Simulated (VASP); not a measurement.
A run of VASP 6.6.1:

The input INCAR:

```
SYSTEM = CdIn3
ALGO = Normal
EDIFF = 1E-7
ENCUT = 520
GGA = PE
ISIF = 2
ISMEAR = -5
IVDW = 13
LASPH = .TRUE.
LCHARG = .FALSE.
LREAL = .FALSE.
LWAVE = .FALSE.
NBANDS = 34
NELM = 100
PREC = Accurate
SIGMA = 0.1
```

The input KPOINTS:

```
k-points
0
G
  6 6 6
  0 0 0
```

File POSCAR:

```
CdIn3
1.0
    0.0000000000      4.1776222209      4.1776222209
    4.1776222209      0.0000000000      4.1776222209
    4.1776222209      4.1776222209      0.0000000000
Cd In
1 3
Direct
    0.0000000000      0.0000000000      0.0000000000
    0.2500000000      0.2500000000      0.2500000000
    0.7500000000      0.7500000000      0.7500000000
    0.5000000000      0.5000000000      0.5000000000
```

Potentials or basis: VASP PAW PBE potentials, release 64 (Cd, In_d).

The run is started by

```bash
$ cat potpaw_PBE.64/Cd/POTCAR potpaw_PBE.64/In_d/POTCAR > POTCAR
$ mpirun -np 1 vasp_std > vasp.out
```

Hardware: 1 thread of AMD EPYC 9R45 96-Core Processor (Zen 5), with other jobs on the host.

Estimate the wall time of this run.

Run time: 76 s on 1 thread of AMD EPYC 9R45 96-Core Processor (Zen 5), with other jobs on the host, peak memory 0.31 GiB. Counts: scf iterations 17, k points 16.
